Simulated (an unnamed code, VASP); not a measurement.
# Mg2BrCl3: VASP beside the unnamed code

One calculation is typed for both programs; each brings its own data sets and cutoff. How far apart do they land? The cell is invented: As first built, before any earlier steps moved the atoms (in the runner's words): it takes the MgCl2 structure with some of its atoms replaced by other elements, volume scaled by an estimate. It may not be a known or stable phase. The cell is taken from a series of VASP runs on this material, whose earlier steps may have relaxed, scaled or displaced it; both programs get it as it stands.

Program: the unnamed code. Level of theory: plane waves, with VASP 6.6.1 beside it; single point at PBE. Results are calculated unless marked as measured.

### 1. The starting structure

Symmetry: P1, No. 1, triclinic system. The conventional cell has a = 6.825 Å, b = 7.121 Å, c = 7.347 Å, α = 65.67°, β = 77.56°, γ = 66.06°. Nearest to Br lie 2 Mg at 2.45 to 2.53 Å. Cl has 2 Mg at 2.43 to 2.47 Å nearest. Nearest to Cl lie 2 Mg at 2.36 to 2.41 Å. Nearest to Cl lie 2 Mg at 2.29 to 2.34 Å. Mg has 3 Cl at 2.34 to 2.47 Å and 1 Br at 2.45 Å nearest. Nearest to Mg lie 3 Cl at 2.29 to 2.43 Å and 1 Br at 2.53 Å. As first built, before any earlier steps moved the atoms (in the runner's words): sites of the MgCl2 structure (space group 2) filled with other elements, volume scaled by an estimate. Farther neighbours and most contacts between anions are not listed.

Structure file:

```cif
data_structure
_symmetry_space_group_name_H-M 'P 1'
_symmetry_Int_Tables_number 1
_cell_length_a 6.8251
_cell_length_b 7.3473
_cell_length_c 7.1207
_cell_angle_alpha 65.668
_cell_angle_beta 66.063
_cell_angle_gamma 77.560
_cell_volume 296.87
loop_
_atom_site_label
_atom_site_type_symbol
_atom_site_fract_x
_atom_site_fract_y
_atom_site_fract_z
_atom_site_occupancy
Br1 Br 0.50205 0.50685 0.00140 1
Cl2 Cl 0.78212 0.98432 0.90023 1
Cl3 Cl 0.21557 0.01600 0.10015 1
Cl4 Cl 0.49985 0.99886 0.49556 1
Mg5 Mg 0.49040 0.87243 0.85975 1
Mg6 Mg 0.49288 0.13021 0.14527 1
```

### 2. VASP: single point, PBE

With cell and atoms fixed, the geometry can't cause a difference; cores, projectors, grids and the points listed under the comparison can.

Lines of VASP's logs that name or quote its potential files are left out.

File INCAR:

```
SYSTEM = Mg2BrCl3
PREC = Accurate
ENCUT = 400
EDIFF = 1E-06
NELM = 100
ISMEAR = -1
SIGMA = 0.05
LREAL = .FALSE.
ALGO = Normal
GGA = PE
NBANDS = 22
LORBIT = 11
LWAVE = .FALSE.
LCHARG = .FALSE.
KPAR = 1
NCORE = 1
ISIF = 2
```

File POSCAR:

```
Mg2BrCl3
1.0
    6.8250522344      0.0123374072     -0.0203061969
    1.5694631944      7.1769037554     -0.1079299663
    2.9025531970      2.4592977586      6.0192145089
Br Cl Mg
1 3 2
Direct
    0.5020500000      0.5068460000      0.0013990000
    0.7821230000      0.9843190000      0.9002250000
    0.2155710000      0.0160030000      0.1001490000
    0.4998520000     -0.0011410000      0.4955620000
    0.4904050000      0.8724270000      0.8597500000
    0.4928770000      0.1302090000      0.1452690000
```

File KPOINTS:

```
Automatic mesh
0
Gamma
5 4 5
0 0 0
```

Potentials, in the order of the species: Br, Cl and Mg (PBE family, release 64).

Launch:

```bash
$ mpirun -np 8 vasp_std
```

Numbers of over 12 decimals in the logs are rounded to 6 here.

What it wrote:

```text
[banner, memory and clock lines left out]
running    8 mpi-ranks, on    1 nodes
 distrk:  each k-point on    8 cores,    1 groups
 distr:  one band on    1 cores,    8 groups

 POSCAR found type information on POSCAR BrClMg
 POSCAR found :  3 types and       6 ions
|                                                                             |
|           W    W    AA    RRRRR   N    N  II  N    N   GGGG   !!!           |
|           W    W   A  A   R    R  NN   N  II  NN   N  G    G  !!!           |
|           W    W  A    A  R    R  N N  N  II  N N  N  G       !!!           |
|           W WW W  AAAAAA  RRRRR   N  N N  II  N  N N  G  GGG   !            |
|           WW  WW  A    A  R   R   N   NN  II  N   NN  G    G                |
|           W    W  A    A  R    R  N    N  II  N    N   GGGG   !!!           |
|                                                                             |
|     For optimal performance we recommend to set                             |
|       NCORE = 2 up to number-of-cores-per-socket                            |
|     NCORE specifies how many cores store one orbital (NPAR=cpu/NCORE).      |
|     This setting can greatly improve the performance of VASP for DFT.       |
|     The default, NCORE=1 might be grossly inefficient on modern             |
|     multi-core architectures or massively parallel machines. Do your        |
|     Unfortunately you need to use the default for GW and RPA                |
|     calculations (for HF NCORE is supported but not extensively tested      |
|     yet).                                                                   |
|                                                                             |

 LDA part: xc-table for (Slater+PW92), standard interpolation
|                                                                             |
|           W    W    AA    RRRRR   N    N  II  N    N   GGGG   !!!           |
|           W    W   A  A   R    R  NN   N  II  NN   N  G    G  !!!           |
|           W    W  A    A  R    R  N N  N  II  N N  N  G       !!!           |
|           W WW W  AAAAAA  RRRRR   N  N N  II  N  N N  G  GGG   !            |
|           WW  WW  A    A  R   R   N   NN  II  N   NN  G    G                |
|           W    W  A    A  R    R  N    N  II  N    N   GGGG   !!!           |
|                                                                             |
|     The number of bands has been changed from the values supplied in        |
|     The orbitals not found in the WAVECAR file will be initialized with     |
|     random numbers, which is usually adequate. For correlated               |
|     calculations, however, you should redo the groundstate calculation.     |
|     I found NBANDS = 22. Now, NBANDS = 24.                                  |
|                                                                             |

 POSCAR, INCAR and KPOINTS ok, starting setup
 FFT: planning ... GRIDC
 FFT: planning ... GRID_SOFT
 FFT: planning ... GRID
 WAVECAR not read
 entering main loop
       N       E                     dE             d eps       ncg     rms          rms(c)
DAV:   1     0.208928655893E+03    0.20893E+03   -0.98334E+03  2448   0.825E+02
DAV:   2     0.820851032389E+01   -0.20072E+03   -0.19095E+03  3648   0.175E+02
DAV:   3    -0.203660091417E+02   -0.28575E+02   -0.28452E+02  3232   0.760E+01
DAV:   4    -0.209357223313E+02   -0.56971E+00   -0.56934E+00  3128   0.135E+01
DAV:   5    -0.209467804192E+02   -0.11058E-01   -0.11057E-01  3248   0.191E+00    0.527E+00
DAV:   6    -0.200569291719E+02    0.88985E+00   -0.15689E+00  3016   0.521E+00    0.381E+00
DAV:   7    -0.199663327187E+02    0.90596E-01   -0.42849E-01  3168   0.273E+00    0.229E+00
DAV:   8    -0.199835896491E+02   -0.17257E-01   -0.38339E-02  3192   0.114E+00    0.335E-01
DAV:   9    -0.199839431129E+02   -0.35346E-03   -0.19829E-03  3208   0.242E-01    0.174E-01
DAV:  10    -0.199847879836E+02   -0.84487E-03   -0.88538E-04  3184   0.167E-01    0.544E-02
DAV:  11    -0.199849026996E+02   -0.11472E-03   -0.19775E-04  3176   0.738E-02    0.299E-02
DAV:  12    -0.199849051367E+02   -0.24371E-05   -0.13233E-05  3152   0.197E-02    0.182E-02
DAV:  13    -0.199849103689E+02   -0.52322E-05   -0.10671E-05  3080   0.178E-02    0.529E-03
DAV:  14    -0.199849103756E+02   -0.66523E-08   -0.43790E-07  2432   0.467E-03
   1 F= -.19984910E+02 E0= -.19984910E+02  d E =-.115329E-09
```

OUTCAR, selected parts (step 2):

```text
ion  position               nearest neighbor table
   1  0.502  0.507  0.001-   5 2.45   6 2.53
   2  0.782  0.984  0.900-   6 2.43   5 2.47
   3  0.216  0.016  0.100-   5 2.36   6 2.41
   4  0.500  0.999  0.496-   6 2.29   5 2.34
   5  0.490  0.872  0.860-   4 2.34   3 2.36   1 2.45   2 2.47   6 3.31
   6  0.493  0.130  0.145-   4 2.29   3 2.41   2 2.43   1 2.53   5 3.31

  LATTYP: Found a triclinic cell.
 ALAT       =     6.8250935932
 B/A-ratio  =     1.8426294147
 C/A-ratio  =     1.0765126484
 COS(alpha) =     0.0005288771
 COS(beta)  =     0.2154190313
 COS(gamma) =     0.8556785457

 Subroutine GETGRP returns: Found  1 space group operations
 (whereof  1 operations were pure point group operations)

The static configuration has the point symmetry C_1 .

 Found     51 irreducible k-points:

   k-points           NKPTS =     51   k-points in BZ     NKDIM =     51   number of bands    NBANDS=     24

   dimension x,y,z NGX =    48 NGY =   48 NGZ =   48
   dimension x,y,z NGXF=    96 NGYF=   96 NGZF=   96

   ENCUT  =  400.0 eV  29.40 Ry    5.42 a.u.  11.13 11.98 11.61*2*pi/ulx,y,z

   NELECT =      32.0000    total number of electrons

 k-points in reciprocal lattice and weights: Automatic mesh
   0.00000000  0.00000000  0.00000000       0.010
   0.20000000  0.00000000  0.00000000       0.020
   0.40000000  0.00000000  0.00000000       0.020
  -0.00000000  0.25000000  0.00000000       0.020
   0.20000000  0.25000000  0.00000000       0.020
   0.40000000  0.25000000  0.00000000       0.020
  -0.40000000  0.25000000 -0.00000000       0.020
  -0.20000000  0.25000000  0.00000000       0.020
  -0.00000000  0.50000000  0.00000000       0.010
[...]
-0.40000000 -0.25000000  0.40000000       0.020
  -0.20000000 -0.25000000  0.40000000       0.020

 average (electrostatic) potential at core
       1 -67.1530       2 -97.0088       3 -97.2369       4 -97.4383       5 -43.7273
       6 -43.7718

 E-fermi :  -2.7659

 k-point     1 :       0.0000    0.0000    0.0000
  band No.  band energies     occupation
    ...
     12      -4.6272      2.00000
     13      -4.4238      2.00000
     14      -4.3487      2.00000
     15      -4.1389      2.00000
     16      -3.8920      2.00000
     17       0.7283      0.00000
     18       2.9601      0.00000
     19       3.7627      0.00000
     20       3.8311      0.00000
     21       4.1029      0.00000
    ...

 k-point     2 :       0.2000    0.0000    0.0000
  band No.  band energies     occupation
    ...
     12      -4.6341      2.00000
     13      -4.5365      2.00000
     14      -4.3519      2.00000
     15      -4.1489      2.00000
     16      -3.8884      2.00000
     17       0.9041      0.00000
     18       2.9603      0.00000
     19       3.7488      0.00000
     20       3.8239      0.00000
     21       3.9977      0.00000
    ...

 k-point     3 :       0.4000    0.0000    0.0000
  band No.  band energies     occupation
    ...
     12      -4.6696      2.00000
     13      -4.6195      2.00000
     14      -4.3656      2.00000
     15      -4.1632      2.00000
     16      -3.8826      2.00000
     17       1.2171      0.00000
     18       3.0270      0.00000
     19       3.3898      0.00000
     20       3.6478      0.00000
     21       3.8728      0.00000
    ...

  Total       -1.4240754     -0.2535711      0.2949962     -0.2503762     -0.6305380      0.3466249
  in kB       -7.6855019     -1.3684816      1.5920460     -1.3512392     -3.4029106      1.8706779
  external PRESSURE =      -2.4873125 kB  Pullay stress =       0.0000000 kB

  energy-cutoff  :      400.00
  volume of cell :      296.87
      direct lattice vectors                 reciprocal lattice vectors
     6.825052234  0.012337407 -0.020306197     0.146408367 -0.032876664 -0.057167687
     1.569463194  7.176903755 -0.107929966    -0.000418362  0.138578897 -0.056418068
     2.902553197  2.459297759  6.019214509     0.000486416  0.002373934  0.164930148

 POSITION                                       TOTAL-FORCE (eV/Angst)
 -----------------------------------------------------------------------------------
      4.22605      3.64722     -0.05648        -0.019616     -0.367200      0.139248
      9.49583      9.28793      5.29653        -0.579410      0.094011      0.123081
      1.78709      0.36381      0.59671         0.189370      0.115698      0.018550
      6.41758      8.39362      2.86494         0.101250      0.006177      0.262306
      7.21175      8.38176      5.07090         0.410047      0.427957      0.013913
      3.98992      1.29784      0.85034        -0.101642     -0.276642     -0.557097
 -----------------------------------------------------------------------------------
    total drift:                                0.000223     -0.000124     -0.000258

  FREE ENERGIE OF THE ION-ELECTRON SYSTEM (eV)
  ---------------------------------------------------
  free  energy   TOTEN  =       -19.9849103756 eV

  energy  without entropy=      -19.9849103755  energy(sigma->0) =      -19.98491038

 total charge
# of ion       s       p       d       tot
------------------------------------------
    1        1.595   3.336   0.003   4.933
    2        1.594   3.547   0.000   5.141
    3        1.594   3.563   0.000   5.157
    4        1.584   3.612   0.000   5.196
    5        0.142   0.130   0.043   0.315
    6        0.141   0.128   0.042   0.311
--------------------------------------------------
tot          6.650  14.317   0.087  21.054

[... 3 further parts left out ...]
```

Spin-orbit coupling is off here; it would split degenerate levels, and it lifts a valence top of Br p states by about 0.1 eV.

(Continued in part 2 of 2.)

[Lines on the potential files, build, host, timing and source positions are cut from VASP's logs without a mark.]

[Logs are printed without paths, hosts, clocks, repeated set-up lines and the standing remarks that a program may print on its own settings, such as how far it seeks lower states.]

[Hosts, paths, dates, database ids (printed as entryN), source tags and the programs' standing remarks are cut or masked in the printed files.]
